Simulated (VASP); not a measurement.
# NaAsF6 (P1) in VASP: notebook, part 2 of 2

VASP 6.6.1. The steps go on from the part before.

## Step 3: Single point, PBEsol

INCAR

```
ALGO     = Normal         # electronic algorithm
EDIFF    = 1E-6           # SCF threshold, eV
ENCUT    = 970            # plane-wave cutoff, eV
GGA      = PS             # functional
GGA_COMPAT= False        
ISIF     = 2              # what is computed and relaxed
ISMEAR   = -1             # smearing method
LASPH    = True           # aspherical terms in the spheres
LCHARG   = False          # write CHGCAR
LREAL    = Auto         
LWAVE    = False          # write WAVECAR
NBANDS   = 80             # bands
NELM     = 120            # most SCF steps
PREC     = Accurate       # precision mode
SIGMA    = 0.0689         # smearing width, eV
```

KPOINTS

```
Automatic mesh
0
Gamma
  2 2 2
  0.5 0.5 0.5
```

POSCAR

```
NaAsF6
1.0
    5.1303875789      0.0000000000      0.0000000000
    0.0000000000      2.9620306497     -4.7384696114
    0.0000000000      5.9240612994      4.7384696114
Na As F
2 2 12
Direct
   -0.0049758424     -0.0124375393      0.4785562183
    0.5036980073      0.4807838575      0.0119111661
    0.0241061709     -0.0152751366     -0.0101238954
    0.4786398615      0.5092091815      0.5057622880
    0.1619442951      1.0363787668      0.2047273428
    0.6301471283      0.5044361259      0.7112056276
    0.2167867404      0.3615182424      0.5969801302
    0.7328728955      0.8788585522      0.0716971027
    0.6200147554      0.2313492842      0.4299446276
    0.1655757946      0.7046219055      0.9265363814
    0.8727634962     -0.0193804924      0.7859151648
    0.3292852585      0.4816963522      0.2984055281
    0.7435561040      0.6749002183      0.4399623394
    0.3065902870      0.1394917237      0.9503085729
    0.3317938409      0.7884263033      0.5568452043
    0.8793861927      0.2799284525      0.0562072752
```

Potentials or basis: VASP PAW PBE potentials, release 64 (Na_sv, As_d, F).

On the command line:

```sh
cat potpaw_PBE.64/Na_sv/POTCAR potpaw_PBE.64/As_d/POTCAR potpaw_PBE.64/F/POTCAR > POTCAR
mpirun -np 1 vasp_std > vasp.out
```

OUTCAR:

```text
EDIFF = 1E-6
   ENCUT = 970
   GGA = PS
   ISIF = 2
   ISMEAR = -1
   LASPH = True
   LREAL = Auto
   NELM = 120
   PREC = Accurate

 ion  position               nearest neighbor table
   1  0.995  0.988  0.479-
   2  0.504  0.481  0.012-
   3  0.024  0.985  0.990-  11 1.73  14 1.73  10 1.74   8 1.75   5 1.77  16 1.83
   4  0.479  0.509  0.506-  15 1.74  12 1.74   6 1.74  13 1.75   9 1.75   7 1.76
   5  0.162  0.036  0.205-   3 1.77
   6  0.630  0.504  0.711-   4 1.74
   7  0.217  0.362  0.597-   4 1.76
   8  0.733  0.879  0.072-   3 1.75
   9  0.620  0.231  0.430-   4 1.75
  10  0.166  0.705  0.927-   3 1.74
  11  0.873  0.981  0.786-   3 1.73
  12  0.329  0.482  0.298-   4 1.74
  13  0.744  0.675  0.440-   4 1.75
  14  0.307  0.139  0.950-   3 1.73
  15  0.332  0.788  0.557-   4 1.74
  16  0.879  0.280  0.056-   3 1.83

  LATTYP: Found a simple monoclinic cell.
 ALAT       =     5.5880873139
 B/A-ratio  =     0.9180936680
 C/A-ratio  =     1.3575330505
 COS(beta)  =    -0.1157275816

  Lattice vectors:

 A1 = (   0.0000000000,   2.9620306497,  -4.7384696114)
 A2 = (  -5.1303875789,   0.0000000000,   0.0000000000)
 A3 = (   0.0000000000,   5.9240612994,   4.7384696114)

Analysis of symmetry for initial positions (statically):
=====================================================================
 Subroutine PRICEL returns:
 Original cell was already a primitive cell.

 Routine SETGRP: Setting up the symmetry group for a
 simple monoclinic supercell.

 Subroutine GETGRP returns: Found  1 space group operations
 (whereof  1 operations were pure point group operations)
 out of a pool of  4 trial point group operations.

The static configuration has the point symmetry C_1 .

Analysis of symmetry for dynamics (positions and initial velocities):
=====================================================================
 Subroutine PRICEL returns:
 Original cell was already a primitive cell.

 Routine SETGRP: Setting up the symmetry group for a
 simple monoclinic supercell.

 Subroutine GETGRP returns: Found  1 space group operations
 (whereof  1 operations were pure point group operations)
 out of a pool of  4 trial point group operations.

The dynamic configuration has the point symmetry C_1 .

 Subroutine INISYM returns: Found  1 space group operations
 (whereof  1 operations are pure point group operations),
 and found     1 'primitive' translations

----------------------------------------------------------------------------------------

                                     Primitive cell

  volume of cell :     216.0225

  direct lattice vectors                    reciprocal lattice vectors
     5.130387579  0.000000000  0.000000000     0.194917048  0.000000000  0.000000000
     0.000000000  2.962030650 -4.738469611     0.000000000  0.112535410 -0.140692401
     0.000000000  5.924061299  4.738469611     0.000000000  0.112535410  0.070346200

  length of vectors
     5.130387579  5.588087314  7.586013218     0.194917048  0.180162621  0.132713249

  position of ions in fractional coordinates (direct lattice)
     0.995024158  0.987562461  0.478556218
     0.503698007  0.480783858  0.011911166
     0.024106171  0.984724863  0.989876105
     0.478639861  0.509209181  0.505762288
     0.161944295  0.036378767  0.204727343
[... 59 lines left out ...]
  0.250000  0.250000  0.250000      2.000000
  0.250000 -0.250000 -0.250000      2.000000
  0.250000 -0.250000  0.250000      2.000000
  0.250000  0.250000 -0.250000      2.000000
   k-points           NKPTS =      4   k-points in BZ     NKDIM =      4   number of bands    NBANDS=     80
   number of dos      NEDOS =    301   number of ions     NIONS =     16
   total plane-waves  NPLWV = 259200
   dimension x,y,z NGX =    54 NGY =   60 NGZ =   80
   dimension x,y,z NGXF=   108 NGYF=  120 NGZF=  160
   ions per type =               2   2  12
   NGX,Y,Z   is equivalent  to a cutoff of  17.50, 17.85, 17.53 a.u.
   NGXF,Y,Z  is equivalent  to a cutoff of  35.00, 35.70, 35.06 a.u.
 SYSTEM =  unknown system
   PREC   = accura    normal or accurate (medium, high low for compatibility)
   ISTART =      0    job   : 0-new  1-cont  2-samecut
   ICHARG =      2    charge: 1-file 2-atom 10-const
   ISPIN  =      1    spin polarized calculation?
   LNONCOLLINEAR =      F non collinear calculations
   LSORBIT =      F    spin-orbit coupling
   LASPH  =      T    aspherical Exc in radial PAW
   ENCUT  =  970.0 eV  71.29 Ry    8.44 a.u.  13.03 14.19 19.26*2*pi/ulx,y,z
   NELM   =    120;   NELMIN=  2; NELMDL= -5     # of ELM steps
   EDIFF  = 0.1E-05   stopping-criterion for ELM
   LREAL  =      T    real-space projection
   EDIFFG = 0.1E-04   stopping-criterion for IOM
   NSW    =      0    number of steps for IOM
   IBRION =     -1    ionic relax: 0-MD 1-quasi-New 2-CG
   NFREE  =      0    steps in history (QN), initial steepest desc. (CG)
   ISIF   =      2    stress and relaxation
   ISYM   =      2    0-nonsym 1-usesym 2-fastsym
   POTIM  = 0.5000    time-step for ionic-motion
   TEBEG  =    0.0;   TEEND  =   0.0 temperature during run
   PSTRESS=    0.0 pullay stress
   NELECT =     132.0000    total number of electrons
   NUPDOWN=      -1.0000    fix difference up-down
   EMIN   =  10.00;   EMAX   =-10.00  energy-range for DOS
   EFERMI =   0.00;   METHOD = LEGACY
   ISMEAR =    -1;   SIGMA  =   0.07  broadening in eV -4-tet -1-fermi 0-gaus
   EFERMI_NEDOS =   21; number of points for ismear=-14 and -15
   IALGO  =     38    algorithm
   IMIX   =      4    mixing-type and parameters
     AMIX     =   0.40;   BMIX     =  1.00
     AMIX_MAG =   1.60;   BMIX_MAG =  1.00
  volume/ion in A,a.u.               =      13.50        91.11
  Fermi-wavevector in a.u.,A,eV,Ry     =   1.389205  2.625217 26.257768  1.929892
  Thomas-Fermi vector in A             =   2.513258
   LORBIT       =      0    0 simple, 1 ext, 2 COOP (PROOUT), +10 PAW based schemes
   GGA     = PS    functional components
   LHFCALC =     F    Hartree Fock is set to
   AEXX    =    0.0000 exact exchange contribution
   IVDW    =     0    specifies the selected vdW correction
   LEPSILON=     F    determine dielectric tensor
   LRPA    =     F    only Hartree local field effects (RPA)
 non-spin polarized calculation
  energy-cutoff  :      970.00
  volume of cell :      216.02
 maximum number of plane-waves:     14836
 NGX is ok and might be reduce to    54
   NGX = 27   NGY = 29   NGZ = 39

 number of electron     132.0000004 magnetization

 Free energy of the ion-electron system (eV)
  ---------------------------------------------------
  ext. energy  EPLUGINS =         0.00000000
  ---------------------------------------------------
  free energy    TOTEN  =       -74.06316032 eV

  energy without entropy =      -74.06316032  energy(sigma->0) =      -74.06316032

 E-fermi :  -1.2336     XC(G=0):  -8.9554

 val. band max:       -3.0141110709   @ k =   0.2500   0.2500   0.2500
 cond. band min:       2.4813771969   @ k =   0.2500   0.2500  -0.2500
 fundamental gap:      5.4954882678
 Fermi energy:        -1.2335706094

 k-point     1 :       0.2500    0.2500    0.2500
  band No.  band energies     occupation
      1     -49.7468      2.00000
      2     -49.7431      2.00000
      3     -38.1502      2.00000
      4     -38.1379      2.00000
      5     -38.0900      2.00000
      6     -38.0846      2.00000
[... 313 lines left out ...]
     77       9.8133      0.00000
     78      10.3601      0.00000
 [bands above 78 left out]

------------------------ aborting loop because EDIFF is reached ----------------------------------------

  FORCE on cell =-STRESS in cart. coord.  units (eV):
  Direction    XX          YY          ZZ          XY          YZ          ZX
  --------------------------------------------------------------------------------------
  -------------------------------------------------------------------------------------
  Total        2.1889686      0.2487751      4.6188225     -0.7939055      2.0400994     -0.5202230
  in kB       16.2349531      1.8450934     34.2564829     -5.8881698     15.1308329     -3.8583450
  external PRESSURE =      17.4455098 kB  Pullay stress =       0.0000000 kB

 VOLUME and BASIS-vectors are now :
 -----------------------------------------------------------------------------
  energy-cutoff  :      970.00
  volume of cell :      216.02
      direct lattice vectors                 reciprocal lattice vectors
     5.130387579  0.000000000  0.000000000     0.194917048  0.000000000  0.000000000
     0.000000000  2.962030650 -4.738469611     0.000000000  0.112535410 -0.140692401
     0.000000000  5.924061299  4.738469611     0.000000000  0.112535410  0.070346200

 POSITION                                       TOTAL-FORCE (eV/Angst)
 -----------------------------------------------------------------------------------
      5.10486      5.76019     -2.41191        -0.111989      0.304974     -0.439648
      2.58417      1.49466     -2.22174         0.287908      0.138387     -0.117097
      0.12367      8.78087      0.02441        -0.874583      2.575162     -0.924001
      2.45561      4.50446     -0.01633        -0.002196     -0.272288      0.856624
      0.83084      1.32057      0.79771        -0.481112     -0.334717      1.692011
      3.23290      5.70738      0.97977         0.087404      0.314778     -0.079167
[... 8 lines left out ...]
      1.70223      5.63413     -1.09734        -0.257351      0.494159      0.195756
      4.51159      1.16213     -1.06010         0.096558     -0.660631     -0.166526
 -----------------------------------------------------------------------------------
    total drift:                                0.004338     -0.003611      0.001018

  FREE ENERGIE OF THE ION-ELECTRON SYSTEM (eV)
  ---------------------------------------------------
  free  energy   TOTEN  =       -74.0631603211 eV

  energy  without entropy=      -74.0631603211  energy(sigma->0) =      -74.06316032
```

Wall time 4.8 min (1 thread of Intel Xeon Platinum 8375C at 2.90GHz (Ice Lake), shared host); peak memory 0.59 GiB.

Results:

| Quantity | Value |
| --- | --- |
| Free energy | -74.0632 eV |
| Pressure | 1.7 GPa |
| Largest force | 2.872 eV/Å |
| Band gap on the k mesh | 5.50 eV |

Forces in eV/Å, atoms in the order of the input:
```
Na  -0.112  0.305 -0.440
Na   0.288  0.138 -0.117
As  -0.875  2.575 -0.924
As  -0.002 -0.272  0.857
F   -0.481 -0.335  1.692
F    0.087  0.315 -0.079
F   -0.175 -0.233 -0.248
F    0.309 -0.444  0.926
F    0.487  0.149  0.209
F   -0.235  0.457 -0.007
F    0.476 -0.322 -0.391
F   -0.105  0.116 -0.670
F    0.174 -0.700  0.094
F    0.324 -1.582 -0.931
F   -0.257  0.494  0.196
F    0.097 -0.661 -0.167
```

Caveat: the k points lie up to 0.61 Å⁻¹ apart; the atoms stand as in a frame of molecular dynamics; the PAW data sets were made with another functional, which shifts forces and pressure a little; a shifted mesh leaves out Γ, where band edges can lie.
